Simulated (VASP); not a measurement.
# LaS (Fm-3m) in VASP: notebook

Runs on LaS. Level: PBEsol. Tasks: single point.

Program: VASP 6.6.1. These are calculated values, not measurements. Logs are shortened: lines on timing, memory, paths and dates and some standing lists are left out, and cuts for length are marked.

## Step 1: The cell of the first run

The structure is cubic, space group Fm-3m (No. 225). Conventional cell: a = 5.567 Å, b = 5.567 Å, c = 5.567 Å, α = 90.00°, β = 90.00°, γ = 90.00°. La (site symmetry m-3m) has 6 S at 2.78 Å within 3.7 Å. S (site symmetry m-3m) has 6 La at 2.78 Å within 3.7 Å.

## Step 2: Single point, PBEsol

Contents of INCAR:

```
PREC = Accurate
ENCUT = 520
EDIFF = 1E-6
ISMEAR = -1
SIGMA = 0.1
LREAL = False
LASPH = True
NELM = 80
ALGO = Normal
ISIF = 2
LWAVE = False
LCHARG = False
GGA = PS
NBANDS = 16
```

Contents of KPOINTS:

```
Automatic mesh
0
Gamma
  14 14 14
```

Contents of POSCAR:

```
LaS
1.0
    0.0000000000      2.7836322410      2.7836322410
    2.7836322410      0.0000000000      2.7836322410
    2.7836322410      2.7836322410      0.0000000000
La S
1 1
Direct
    0.0000000000      0.0000000000      0.0000000000
    0.5000000000      0.5000000000      0.5000000000
```

Potentials or basis: VASP PAW PBE potentials, release 64 (La, S).

Run with:

```sh
$ cat potpaw_PBE.64/La/POTCAR potpaw_PBE.64/S/POTCAR > POTCAR
$ mpirun -np 1 vasp_std > vasp.out
```

OUTCAR:

```text
PREC = Accurate
   ENCUT = 520
   EDIFF = 1E-6
   ISMEAR = -1
   LREAL = False
   LASPH = True
   NELM = 80
   ISIF = 2
   GGA = PS

 ion  position               nearest neighbor table
   1  0.000  0.000  0.000-   2 2.78   2 2.78   2 2.78   2 2.78   2 2.78   2 2.78
   2  0.500  0.500  0.500-   1 2.78   1 2.78   1 2.78   1 2.78   1 2.78   1 2.78

  LATTYP: Found a face centered cubic cell.
 ALAT       =     5.5672644820

  Lattice vectors:

 A1 = (   0.0000000000,   2.7836322410,   2.7836322410)
 A2 = (   2.7836322410,   0.0000000000,   2.7836322410)
 A3 = (   2.7836322410,   2.7836322410,   0.0000000000)

Analysis of symmetry for initial positions (statically):
=====================================================================
 Subroutine PRICEL returns:
 Original cell was already a primitive cell.

 Routine SETGRP: Setting up the symmetry group for a
 face centered cubic supercell.

 Subroutine GETGRP returns: Found 48 space group operations
 (whereof 48 operations were pure point group operations)
 out of a pool of 48 trial point group operations.

The static configuration has the point symmetry O_h .

Analysis of symmetry for dynamics (positions and initial velocities):
=====================================================================
 Subroutine PRICEL returns:
 Original cell was already a primitive cell.

 Routine SETGRP: Setting up the symmetry group for a
 face centered cubic supercell.

 Subroutine GETGRP returns: Found 48 space group operations
 (whereof 48 operations were pure point group operations)
 out of a pool of 48 trial point group operations.

The dynamic configuration has the point symmetry O_h .

 Subroutine INISYM returns: Found 48 space group operations
 (whereof 48 operations are pure point group operations),
 and found     1 'primitive' translations

----------------------------------------------------------------------------------------

                                     Primitive cell

  volume of cell :      43.1386

  direct lattice vectors                    reciprocal lattice vectors
     0.000000000  2.783632241  2.783632241    -0.179621429  0.179621429  0.179621429
     2.783632241  0.000000000  2.783632241     0.179621429 -0.179621429  0.179621429
     2.783632241  2.783632241  0.000000000     0.179621429  0.179621429 -0.179621429

  length of vectors
     3.936650468  3.936650468  3.936650468     0.311113441  0.311113441  0.311113441

  position of ions in fractional coordinates (direct lattice)
     0.000000000  0.000000000  0.000000000
     0.500000000  0.500000000  0.500000000

  ion indices of the primitive-cell ions
   primitive index   ion index
                 1           1
                 2           2

----------------------------------------------------------------------------------------

 KPOINTS: Automatic mesh

Automatic generation of k-mesh.
 Grid dimensions read from file:
 generate k-points for:   14   14   14

 Generating k-lattice:

  Cartesian coordinates                     Fractional coordinates (reciprocal lattice)
    -0.012830102  0.012830102  0.012830102     0.071428571  0.000000000  0.000000000
     0.012830102 -0.012830102  0.012830102     0.000000000  0.071428571  0.000000000
     0.012830102  0.012830102 -0.012830102     0.000000000  0.000000000  0.071428571

  Length of vectors
     0.022222389  0.022222389  0.022222389

  Shift w.r.t. Gamma in fractional coordinates (k-lattice)
     0.000000000  0.000000000  0.000000000

 Subroutine IBZKPT returns following result:
 ===========================================

 Found    104 irreducible k-points:

 Following reciprocal coordinates:
            Coordinates               Weight
  0.000000  0.000000  0.000000      1.000000
  0.071429  0.000000  0.000000      8.000000
  0.142857  0.000000  0.000000      8.000000
  0.214286  0.000000  0.000000      8.000000
  0.285714  0.000000  0.000000      8.000000
  0.357143  0.000000  0.000000      8.000000
[... 16 lines left out ...]
  0.214286  0.142857  0.000000     24.000000
  0.285714  0.142857  0.000000     24.000000
 [... further k-points ...]
   k-points           NKPTS =    104   k-points in BZ     NKDIM =    104   number of bands    NBANDS=     16
   number of dos      NEDOS =    301   number of ions     NIONS =      2
   total plane-waves  NPLWV =  27000
   dimension x,y,z NGX =    30 NGY =   30 NGZ =   30
   dimension x,y,z NGXF=    60 NGYF=   60 NGZF=   60
   ions per type =               1   1
   NGX,Y,Z   is equivalent  to a cutoff of  12.67, 12.67, 12.67 a.u.
   NGXF,Y,Z  is equivalent  to a cutoff of  25.34, 25.34, 25.34 a.u.
 SYSTEM =  unknown system
   PREC   = accura    normal or accurate (medium, high low for compatibility)
   ISTART =      0    job   : 0-new  1-cont  2-samecut
   ICHARG =      2    charge: 1-file 2-atom 10-const
   ISPIN  =      1    spin polarized calculation?
   LNONCOLLINEAR =      F non collinear calculations
   LSORBIT =      F    spin-orbit coupling
   LASPH  =      T    aspherical Exc in radial PAW
   ENCUT  =  520.0 eV  38.22 Ry    6.18 a.u.   7.32  7.32  7.32*2*pi/ulx,y,z
   NELM   =     80;   NELMIN=  2; NELMDL= -5     # of ELM steps
   EDIFF  = 0.1E-05   stopping-criterion for ELM
   LREAL  =      F    real-space projection
   EDIFFG = 0.1E-04   stopping-criterion for IOM
   NSW    =      0    number of steps for IOM
   IBRION =     -1    ionic relax: 0-MD 1-quasi-New 2-CG
   NFREE  =      0    steps in history (QN), initial steepest desc. (CG)
   ISIF   =      2    stress and relaxation
   ISYM   =      2    0-nonsym 1-usesym 2-fastsym
   POTIM  = 0.5000    time-step for ionic-motion
   TEBEG  =    0.0;   TEEND  =   0.0 temperature during run
   PSTRESS=    0.0 pullay stress
   NELECT =      17.0000    total number of electrons
   NUPDOWN=      -1.0000    fix difference up-down
   EMIN   =  10.00;   EMAX   =-10.00  energy-range for DOS
   EFERMI =   0.00;   METHOD = LEGACY
   ISMEAR =    -1;   SIGMA  =   0.10  broadening in eV -4-tet -1-fermi 0-gaus
   EFERMI_NEDOS =   21; number of points for ismear=-14 and -15
   IALGO  =     38    algorithm
   IMIX   =      4    mixing-type and parameters
     AMIX     =   0.40;   BMIX     =  1.00
     AMIX_MAG =   1.60;   BMIX_MAG =  1.00
  volume/ion in A,a.u.               =      21.57       145.56
  Fermi-wavevector in a.u.,A,eV,Ry     =   1.200243  2.268131 19.600334  1.440584
  Thomas-Fermi vector in A             =   2.336084
   LORBIT       =      0    0 simple, 1 ext, 2 COOP (PROOUT), +10 PAW based schemes
   GGA     = PS    functional components
   LHFCALC =     F    Hartree Fock is set to
   AEXX    =    0.0000 exact exchange contribution
   IVDW    =     0    specifies the selected vdW correction
   LEPSILON=     F    determine dielectric tensor
   LRPA    =     F    only Hartree local field effects (RPA)
 non-spin polarized calculation
  energy-cutoff  :      520.00
  volume of cell :       43.14
 maximum number of plane-waves:      1211
 NGX is ok and might be reduce to    30
   NGX = 15   NGY = 15   NGZ = 15

 number of electron      16.9999999 magnetization

 Free energy of the ion-electron system (eV)
  ---------------------------------------------------
  ext. energy  EPLUGINS =         0.00000000
  ---------------------------------------------------
  free energy    TOTEN  =       -13.97700082 eV

  energy without entropy =      -13.94580103  energy(sigma->0) =      -13.96140092

 E-fermi :  10.2730     XC(G=0): -10.9251

 val. band max:       10.2708078568   @ k =   0.3571   0.1429   0.0714
 cond. band min:      10.2855300184   @ k =  -0.4286   0.2857   0.0714
 fundamental gap:      0.0147221616
 Fermi energy:        10.2729778305

 k-point     1 :       0.0000    0.0000    0.0000
  band No.  band energies     occupation
      1     -22.2010      2.00000
      2      -5.6428      2.00000
      3      -5.6428      2.00000
      4      -5.6428      2.00000
      5      -3.7137      2.00000
      6       7.1256      2.00000
[... 8 lines left out ...]
     15      12.9361      0.00000
     16      13.2432      0.00000

 k-point     2 :       0.0714    0.0000    0.0000
  band No.  band energies     occupation
      1     -22.1932      2.00000
      2      -5.8410      2.00000
      3      -5.6472      2.00000
      4      -5.6472      2.00000
      5      -3.5050      2.00000
      6       6.9184      2.00000
[... 8 lines left out ...]
     15      13.1616      0.00000
     16      13.2445      0.00000

 k-point     3 :       0.1429    0.0000    0.0000
  band No.  band energies     occupation
      1     -22.1712      2.00000
      2      -6.2671      2.00000
      3      -5.6596      2.00000
      4      -5.6596      2.00000
      5      -3.0482      2.00000
      6       6.4060      2.00000
[... 8 lines left out ...]
     15      13.2476      0.00000
     16      13.3011      0.00000

 k-point     4 :       0.2143    0.0000    0.0000
  band No.  band energies     occupation
      1     -22.1391      2.00000
      2      -6.7293      2.00000
      3      -5.6772      2.00000
      4      -5.6772      2.00000
      5      -2.5373      2.00000
      6       5.7779      2.00000
[... 8 lines left out ...]
     15      13.2523      0.00000
     16      13.3826      0.00000

 k-point     5 :       0.2857    0.0000    0.0000
  band No.  band energies     occupation
      1     -22.1030      2.00000
      2      -7.1416      2.00000
      3      -5.6965      2.00000
      4      -5.6965      2.00000
      5      -2.0635      2.00000
      6       5.1707      2.00000
[... 8 lines left out ...]
     15      13.2575      0.00000
     16      13.5208      0.00000

 k-point     6 :       0.3571    0.0000    0.0000
  band No.  band energies     occupation
      1     -22.0701      2.00000
      2      -7.4612      2.00000
      3      -5.7136      2.00000
      4      -5.7136      2.00000
      5      -1.6790      2.00000
      6       4.6707      2.00000
[... 8 lines left out ...]
     15      13.2622      0.00000
     16      13.7546      0.00000

 k-point     7 :       0.4286    0.0000    0.0000
  band No.  band energies     occupation
      1     -22.0471      2.00000
      2      -7.6625      2.00000
      3      -5.7253      2.00000
      4      -5.7253      2.00000
      5      -1.4252      2.00000
      6       4.3399      2.00000
[... 8 lines left out ...]
     15      13.2655      0.00000
     16      13.8863      0.00000

 k-point     8 :       0.5000    0.0000    0.0000
  band No.  band energies     occupation
      1     -22.0388      2.00000
      2      -7.7312      2.00000
      3      -5.7294      2.00000
      4      -5.7294      2.00000
      5      -1.3359      2.00000
      6       4.2236      2.00000
[... 8 lines left out ...]
     15      13.2667      0.00000
     16      13.8305      0.00000

 k-point     9 :       0.0714    0.0714    0.0000
  band No.  band energies     occupation
      1     -22.1906      2.00000
      2      -5.8608      2.00000
      3      -5.6674      2.00000
      4      -5.6674      2.00000
      5      -3.4487      2.00000
      6       6.6058      2.00000
[... 8 lines left out ...]
     15      13.2455      0.00000
     16      13.2615      0.00000
[... 172 lines left out ...]
 k-point    19 :      -0.2143    0.0714    0.0000
  band No.  band energies     occupation
      1     -22.1219      2.00000
      2      -6.8841      2.00000
      3      -5.7703      2.00000
      4      -5.6544      2.00000
      5      -2.3432      2.00000
      6       5.4043      2.00000
[... 8 lines left out ...]
     15      13.2414      0.00000
     16      13.4188      0.00000

 k-point    20 :      -0.1429    0.0714    0.0000
  band No.  band energies     occupation
      1     -22.1553      2.00000
      2      -6.4703      2.00000
      3      -5.7368      2.00000
      4      -5.6401      2.00000
      5      -2.7993      2.00000
      6       5.9602      2.00000
[... 8 lines left out ...]
     15      13.2427      0.00000
     16      13.3324      0.00000

 k-point    21 :      -0.0714    0.0714    0.0000
  band No.  band energies     occupation
      1     -22.1807      2.00000
      2      -6.0780      2.00000
      3      -5.6928      2.00000
      4      -5.6375      2.00000
      5      -3.2334      2.00000
      6       6.5102      2.00000
[... 8 lines left out ...]
     15      13.2443      0.00000
     16      13.2798      0.00000

 k-point    22 :       0.1429    0.1429    0.0000
  band No.  band energies     occupation
      1     -22.1615      2.00000
      2      -6.2630      2.00000
      3      -5.7357      2.00000
      4      -5.7357      2.00000
      5      -2.9681      2.00000
      6       5.7197      2.00000
[... 8 lines left out ...]
     15      13.2509      0.00000
     16      13.3210      0.00000

 k-point    23 :       0.2143    0.1429    0.0000
  band No.  band energies     occupation
      1     -22.1377      2.00000
      2      -6.5363      2.00000
      3      -5.7767      2.00000
      4      -5.7595      2.00000
      5      -2.7060      2.00000
      6       5.3721      2.00000
[... 8 lines left out ...]
     15      13.2473      0.00000
     16      13.3726      0.00000

 k-point    24 :       0.2857    0.1429    0.0000
  band No.  band energies     occupation
      1     -22.1066      2.00000
      2      -6.8714      2.00000
      3      -5.8090      2.00000
      4      -5.7779      2.00000
      5      -2.4118      2.00000
      6       5.1251      2.00000
[... 8 lines left out ...]
     15      13.2353      0.00000
     16      13.4440      0.00000

 [... further k-points ...]

------------------------ aborting loop because EDIFF is reached ----------------------------------------

  FORCE on cell =-STRESS in cart. coord.  units (eV):
  Direction    XX          YY          ZZ          XY          YZ          ZX
  --------------------------------------------------------------------------------------
  -------------------------------------------------------------------------------------
  Total        3.9989208      3.9989208      3.9989208      0.0000000     -0.0000000     -0.0000000
  in kB      148.5209829    148.5209829    148.5209829      0.0000000     -0.0000000     -0.0000000
  external PRESSURE =     148.5209829 kB  Pullay stress =       0.0000000 kB

 VOLUME and BASIS-vectors are now :
 -----------------------------------------------------------------------------
  energy-cutoff  :      520.00
  volume of cell :       43.14
      direct lattice vectors                 reciprocal lattice vectors
     0.000000000  2.783632241  2.783632241    -0.179621429  0.179621429  0.179621429
     2.783632241  0.000000000  2.783632241     0.179621429 -0.179621429  0.179621429
     2.783632241  2.783632241  0.000000000     0.179621429  0.179621429 -0.179621429

 POSITION                                       TOTAL-FORCE (eV/Angst)
 -----------------------------------------------------------------------------------
      0.00000      0.00000      0.00000         0.000000      0.000000      0.000000
      2.78363      2.78363      2.78363         0.000000     -0.000000     -0.000000
 -----------------------------------------------------------------------------------
    total drift:                               -0.000000      0.000000      0.000000

  FREE ENERGIE OF THE ION-ELECTRON SYSTEM (eV)
  ---------------------------------------------------
  free  energy   TOTEN  =       -13.9770008168 eV

  energy  without entropy=      -13.9458010259  energy(sigma->0) =      -13.96140092
```

Wall time 66 s (1 thread of AMD EPYC 7R13 (Zen 3), shared host); peak memory 0.21 GiB.

What came out:

| Quantity | Value |
| --- | --- |
| Free energy | -13.9770 eV |
| Pressure | 14.9 GPa |
| Band gap on the k mesh | zero (an odd number of electrons rules out a gap without spin polarisation) |

Caveat: the cell stands under pressure; the PAW data sets were made with another functional, which shifts forces and pressure a little; spin-orbit coupling is left out, which moves the levels of the heavy elements.

## Step 3: Single point, PBEsol

This run uses another cell than the first one, of 22.34 Å³/atom.

Contents of INCAR:

```
PREC = Accurate ; ENCUT = 520
EDIFF = 1E-7 ; ISMEAR = -1
SIGMA = 0.1 ; LREAL = F
LASPH = T ; NELM = 80
ALGO = Normal ; ISIF = 2
LWAVE = F ; LCHARG = F
GGA = PS ; NBANDS = 16
```

Contents of KPOINTS:

```
regular mesh
0
Gamma
  14 14 14
```

Contents of POSCAR:

```
LaS
1.0
    0.0000000000      2.8164774594      2.8164774594
    2.8164774594      0.0000000000      2.8164774594
    2.8164774594      2.8164774594      0.0000000000
La S
1 1
Direct
    0.0000000000      0.0000000000      0.0000000000
    0.5000000000      0.5000000000      0.5000000000
```

Potentials or basis: VASP PAW PBE potentials, release 64 (La, S).

Run with:

```sh
$ cat potpaw_PBE.64/La/POTCAR potpaw_PBE.64/S/POTCAR > POTCAR
$ mpirun -np 1 vasp_std > vasp.out
```

It took 70 s on 1 thread of AMD EPYC 7R13 (Zen 3), shared host; peak memory 0.21 GiB.

Results (log left out):

```yaml
Free_energy: -14.0960 eV
Pressure: 9.9 GPa
Band_gap_on_the_k_mesh: zero (an odd number of electrons rules out a gap without spin polarisation)
```

Levels at points of the mesh, in eV from the Fermi level:
```tsv
k point	band 4	band 5	band 6	band 7	band 8	band 9	band 10	band 11	band 12	band 13
(0.00, 0.00, 0.00)	-16.06	-13.97	-3.17	-3.17	-3.17	0.16	0.16	0.16	1.30	1.30
(0.50, 0.00, 0.00)	-16.14	-11.80	-5.99	-4.96	-4.96	1.48	2.01	2.01	2.51	2.51
(0.50, 0.50, 0.00)	-16.48	-13.95	-3.24	-3.07	-3.07	-2.18	2.28	2.30	2.47	2.47
```

Caveat: the cell stands under pressure; the PAW data sets were made with another functional, which shifts forces and pressure a little; spin-orbit coupling is left out, which moves the levels of the heavy elements.
